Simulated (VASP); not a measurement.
# W19Se36 (a cell with a defect) in VASP: further runs, part 2 of 2

VASP 6.6.1.

**3. Single point, PBE**

INCAR

```
SYSTEM = W19Se36
PREC = Accurate
ENCUT = 400
EDIFF = 1E-6
ISMEAR = -1
SIGMA = 0.01
LREAL = Auto
LASPH = .True.
NELM = 120
ALGO = Normal
ISIF = 2
LWAVE = .False.
LCHARG = .False.
GGA = PE
NBANDS = 274
GGA_COMPAT = .False.
```

KPOINTS

```
Automatic mesh
0
Gamma
  1 1 1
  0.25 0.25 0.25
```

POSCAR

```
W19Se36
1.0
    9.7497821442      0.0000000848      0.0000000000
   -4.8748911455      8.4435589758      0.0000000000
    0.0000000000      0.0000000000     12.8261208339
W Se
19 36
Direct
    0.2222222217      0.1111111117      0.7500000000
    0.1111111117      0.2222222217      0.2500000000
    0.2222222200      0.4444444433      0.7500000000
    0.1111111117      0.5555555567      0.2500000000
    0.2222222217      0.7777777767      0.7500000000
    0.1111111133      0.8888888900      0.2500000000
    0.5555555567      0.1111111117      0.7500000000
    0.4444444433      0.2222222200      0.2500000000
    0.5555555550      0.4444444433      0.7500000000
    0.4444444433      0.5555555550      0.2500000000
    0.5555555550      0.7777777783      0.7500000000
    0.4444444433      0.8888888900      0.2500000000
    0.8888888900      0.1111111133      0.7500000000
    0.7777777767      0.2222222217      0.2500000000
    0.8888888900      0.4444444433      0.7500000000
    0.7777777783      0.5555555550      0.2500000000
    0.8888888900      0.7777777783      0.7500000000
    0.7777777783      0.8888888900      0.2500000000
    0.6666666667      0.6666666667      0.0000000000
    0.1111111117      0.2222222217      0.8799483400
    0.2222222217      0.1111111117      0.3799483400
    0.1111111117      0.2222222217      0.6200516600
    0.2222222217      0.1111111117      0.1200516600
    0.1111111117      0.5555555567      0.8799483400
    0.2222222200      0.4444444433      0.3799483400
    0.1111111117      0.5555555567      0.6200516600
    0.2222222200      0.4444444433      0.1200516600
    0.1111111133      0.8888888900      0.8799483400
    0.2222222217      0.7777777767      0.3799483400
    0.1111111133      0.8888888900      0.6200516600
    0.2222222217      0.7777777767      0.1200516600
    0.4444444433      0.2222222200      0.8799483400
    0.5555555567      0.1111111117      0.3799483400
    0.4444444433      0.2222222200      0.6200516600
    0.5555555567      0.1111111117      0.1200516600
    0.4444444433      0.5555555550      0.8799483400
    0.5555555550      0.4444444433      0.3799483400
    0.4444444433      0.5555555550      0.6200516600
    0.5555555550      0.4444444433      0.1200516600
    0.4444444433      0.8888888900      0.8799483400
    0.5555555550      0.7777777783      0.3799483400
    0.4444444433      0.8888888900      0.6200516600
    0.5555555550      0.7777777783      0.1200516600
    0.7777777767      0.2222222217      0.8799483400
    0.8888888900      0.1111111133      0.3799483400
    0.7777777767      0.2222222217      0.6200516600
    0.8888888900      0.1111111133      0.1200516600
    0.7777777783      0.5555555550      0.8799483400
    0.8888888900      0.4444444433      0.3799483400
    0.7777777783      0.5555555550      0.6200516600
    0.8888888900      0.4444444433      0.1200516600
    0.7777777783      0.8888888900      0.8799483400
    0.8888888900      0.7777777783      0.3799483400
    0.7777777783      0.8888888900      0.6200516600
    0.8888888900      0.7777777783      0.1200516600
```

Potentials or basis: VASP PAW PBE potentials, release 64 (W_sv, Se).

The run is started by

```
> cat potpaw_PBE.64/W_sv/POTCAR potpaw_PBE.64/Se/POTCAR > POTCAR
> mpirun -np 1 vasp_std > vasp.out
```

It took 29 min on 1 thread of Intel Xeon 8259CL, shared host; peak memory 0.76 GiB.

It converged, with:

```yaml
Free_energy: -391.8300 eV
Pressure: 10.3 GPa
Largest_force: 0.994 eV/Å
```

Forces in eV/Å, atoms in the order of the input:
```
W    0.032 -0.019  0.023
W   -0.032  0.019 -0.023
W   -0.058 -0.033  0.313
W    0.000 -0.037 -0.023
W    0.000  0.037  0.023
W    0.058  0.033 -0.313
W   -0.032 -0.019  0.023
W    0.000 -0.067 -0.313
W    0.000 -0.712 -0.693
W   -0.617 -0.356  0.693
W   -0.617  0.356 -0.693
W   -0.058  0.033 -0.313
W    0.000  0.067  0.313
W    0.032  0.019 -0.023
W    0.058 -0.033  0.313
W    0.617 -0.356  0.693
W    0.617  0.356 -0.693
W    0.000  0.712  0.693
W    0.000  0.000  0.000
Se  -0.098  0.057  0.770
Se   0.117 -0.067  0.837
Se  -0.117  0.067 -0.837
Se   0.098 -0.057 -0.770
Se   0.000 -0.113  0.770
Se   0.124  0.071  0.705
Se   0.000 -0.135 -0.837
Se  -0.009 -0.005 -0.932
Se   0.009  0.005  0.932
Se   0.000  0.135  0.837
Se  -0.124 -0.071 -0.705
Se   0.000  0.113 -0.770
Se   0.000 -0.010  0.932
Se  -0.117 -0.067  0.837
Se   0.000  0.143 -0.705
Se  -0.098 -0.057 -0.770
Se  -0.643 -0.371 -0.139
Se   0.000  0.140  0.939
Se   0.121  0.070 -0.939
Se   0.000 -0.743  0.139
Se  -0.009  0.005  0.932
Se   0.121 -0.070  0.939
Se   0.124 -0.071 -0.705
Se  -0.643  0.371  0.139
Se   0.098  0.057  0.770
Se   0.000 -0.143  0.705
Se   0.117  0.067 -0.837
Se   0.000  0.010 -0.932
Se   0.643 -0.371 -0.139
Se  -0.124  0.071  0.705
Se  -0.121  0.070 -0.939
Se   0.009 -0.005 -0.932
Se   0.000  0.743 -0.139
Se  -0.121 -0.070  0.939
Se   0.000 -0.140 -0.939
Se   0.643  0.371  0.139
```

Stress tensor (GPa, compression positive):
```
 8.93  0.00  0.00
 0.00  8.93  0.00
 0.00  0.00 12.95
```

Levels at points of the mesh, in eV from the Fermi level:
| k point | band 239 | band 240 | band 241 | band 242 | band 243 | band 244 |
| --- | --- | --- | --- | --- | --- | --- |
| (0.25, 0.25, 0.25) | -0.36 | -0.27 | -0.04 | 0.04 | 0.09 | 0.19 |

Caveat: the k points lie up to 0.74 Å⁻¹ apart; spin-orbit coupling is left out, which moves the levels of the heavy elements.

**4. Single point, PBE**

INCAR

```
  PREC = Accurate
  ENCUT = 400
  EDIFF = 1E-6
  ISMEAR = -1
  SIGMA = 0.01
  LREAL = Auto
  LASPH = True
  NELM = 120
  ALGO = Normal
  ISIF = 2
  LWAVE = False
  LCHARG = False
  GGA = PE
  NELECT = 480.0
  NBANDS = 274
  GGA_COMPAT = False
```

KPOINTS is that of step 3.

POSCAR is that of step 3.

The run is started by

```
> cat potpaw_PBE.64/W_sv/POTCAR potpaw_PBE.64/Se/POTCAR > POTCAR
> mpirun -np 1 vasp_std > vasp.out
```

Run time: 9.8 min. Hardware: 1 thread of Intel Xeon Platinum 8259CL at 2.50GHz (Skylake/Cascade Lake), shared host; peak memory 0.74 GiB.

The run converged. Its results:

```
Free energy   : -407.2199 eV
Largest force : 0.904 eV/Å
```

Forces in eV/Å, atoms in the order of the input:
```
W   -0.001  0.001  0.091
W    0.001 -0.001 -0.091
W   -0.147 -0.085  0.148
W    0.000  0.001 -0.091
W    0.000 -0.001  0.091
W    0.147  0.085 -0.148
W    0.001  0.001  0.091
W    0.000 -0.169 -0.148
W    0.000 -0.654 -0.583
W   -0.566 -0.327  0.583
W   -0.566  0.327 -0.583
W   -0.147  0.085 -0.148
W    0.000  0.169  0.148
W   -0.001 -0.001 -0.091
W    0.147 -0.085  0.148
W    0.566 -0.327  0.583
W    0.566  0.327 -0.583
W    0.000  0.654  0.583
W    0.000  0.000  0.000
Se   0.027 -0.016  0.736
Se   0.097 -0.056  0.763
Se  -0.097  0.056 -0.763
Se  -0.027  0.016 -0.736
Se   0.000  0.032  0.736
Se   0.113  0.065  0.721
Se   0.000 -0.112 -0.763
Se  -0.048 -0.028 -0.819
Se   0.048  0.028  0.819
Se   0.000  0.112  0.763
Se  -0.113 -0.065 -0.721
Se   0.000 -0.032 -0.736
Se   0.000 -0.056  0.819
Se  -0.097 -0.056  0.763
Se   0.000  0.131 -0.721
Se   0.027  0.016 -0.736
Se  -0.781 -0.451 -0.068
Se   0.000  0.033  0.783
Se   0.029  0.016 -0.783
Se   0.000 -0.902  0.068
Se  -0.048  0.028  0.819
Se   0.029 -0.016  0.783
Se   0.113 -0.065 -0.721
Se  -0.781  0.451  0.068
Se  -0.027 -0.016  0.736
Se   0.000 -0.131  0.721
Se   0.097  0.056 -0.763
Se   0.000  0.056 -0.819
Se   0.781 -0.451 -0.068
Se  -0.113  0.065  0.721
Se  -0.029  0.016 -0.783
Se   0.048 -0.028 -0.819
Se   0.000  0.902 -0.068
Se  -0.029 -0.016  0.783
Se   0.000 -0.033 -0.783
Se   0.781  0.451  0.068
```

Levels at points of the mesh, in eV from the Fermi level:
| k point | band 238 | band 239 | band 240 | band 241 | band 242 | band 243 |
| --- | --- | --- | --- | --- | --- | --- |
| (0.25, 0.25, 0.25) | -1.04 | -0.09 | -0.02 | 0.02 | 0.54 | 0.56 |

Caveat: the k points lie up to 0.74 Å⁻¹ apart; the cell carries a net charge on a neutralising background, which shifts energy and pressure; the cell is charged against a uniform background, so pressure and absolute levels hang on convention; spin-orbit coupling is left out, which moves the levels of the heavy elements.

**5. Single point, PBE**

INCAR

```
ALGO = Normal ; EDIFF = 1E-6
ENCUT = 400 ; GGA = PE
GGA_COMPAT = F ; ISIF = 2
ISMEAR = -1 ; LASPH = T
LCHARG = F ; LREAL = Auto
LWAVE = F ; NBANDS = 274
NELECT = 478.0 ; NELM = 120
PREC = Accurate ; SIGMA = 0.01
```

KPOINTS is that of step 4.

POSCAR is that of step 4.

The run is started by

```
> cat potpaw_PBE.64/W_sv/POTCAR potpaw_PBE.64/Se/POTCAR > POTCAR
> mpirun -np 1 vasp_std > vasp.out
```

It took 11 min on 1 thread of Intel Xeon Platinum 8259CL at 2.50GHz (Skylake/Cascade Lake), shared host; peak memory 0.74 GiB.

It converged, with:

```yaml
Free_energy: -421.4679 eV
Largest_force: 1.208 eV/Å
```

Forces on the atoms (eV/Å):
```
W   -0.130  0.075  0.143
W    0.130 -0.075 -0.143
W   -0.176 -0.102  0.133
W    0.000  0.150 -0.143
W    0.000 -0.150  0.143
W    0.176  0.102 -0.133
W    0.130  0.075  0.143
W    0.000 -0.203 -0.133
W    0.000 -0.573 -0.330
W   -0.497 -0.287  0.330
W   -0.497  0.287 -0.330
W   -0.176  0.102 -0.133
W    0.000  0.203  0.133
W   -0.130 -0.075 -0.143
W    0.176 -0.102  0.133
W    0.497 -0.287  0.330
W    0.497  0.287 -0.330
W    0.000  0.573  0.330
W    0.000  0.000  0.000
Se   0.085 -0.049  0.741
Se   0.080 -0.046  0.786
Se  -0.080  0.046 -0.786
Se  -0.085  0.049 -0.741
Se   0.000  0.098  0.741
Se   0.109  0.063  0.787
Se   0.000 -0.093 -0.786
Se  -0.100 -0.058 -0.769
Se   0.100  0.058  0.769
Se   0.000  0.093  0.786
Se  -0.109 -0.063 -0.787
Se   0.000 -0.098 -0.741
Se   0.000 -0.116  0.769
Se  -0.080 -0.046  0.786
Se   0.000  0.126 -0.787
Se   0.085  0.049 -0.741
Se  -1.045 -0.603  0.070
Se   0.000  0.017  0.798
Se   0.014  0.008 -0.798
Se   0.000 -1.206 -0.070
Se  -0.100  0.058  0.769
Se   0.014 -0.008  0.798
Se   0.109 -0.063 -0.787
Se  -1.045  0.603 -0.070
Se  -0.085 -0.049  0.741
Se   0.000 -0.126  0.787
Se   0.080  0.046 -0.786
Se   0.000  0.116 -0.769
Se   1.045 -0.603  0.070
Se  -0.109  0.063  0.787
Se  -0.014  0.008 -0.798
Se   0.100 -0.058 -0.769
Se   0.000  1.206  0.070
Se  -0.014 -0.008  0.798
Se   0.000 -0.017 -0.798
Se   1.045  0.603 -0.070
```

Levels at points of the mesh, in eV from the Fermi level:
```csv
k point,band 236,band 237,band 238,band 239,band 240,band 241,band 242,band 243
"(0.25, 0.25, 0.25)",-0.75,-0.61,-0.48,-0.02,0.03,0.04,0.88,1.03
```

Caveat: the k points lie up to 0.74 Å⁻¹ apart; the cell carries a net charge on a neutralising background, which shifts energy and pressure; the cell is charged against a uniform background, so pressure and absolute levels hang on convention; spin-orbit coupling is left out, which moves the levels of the heavy elements.
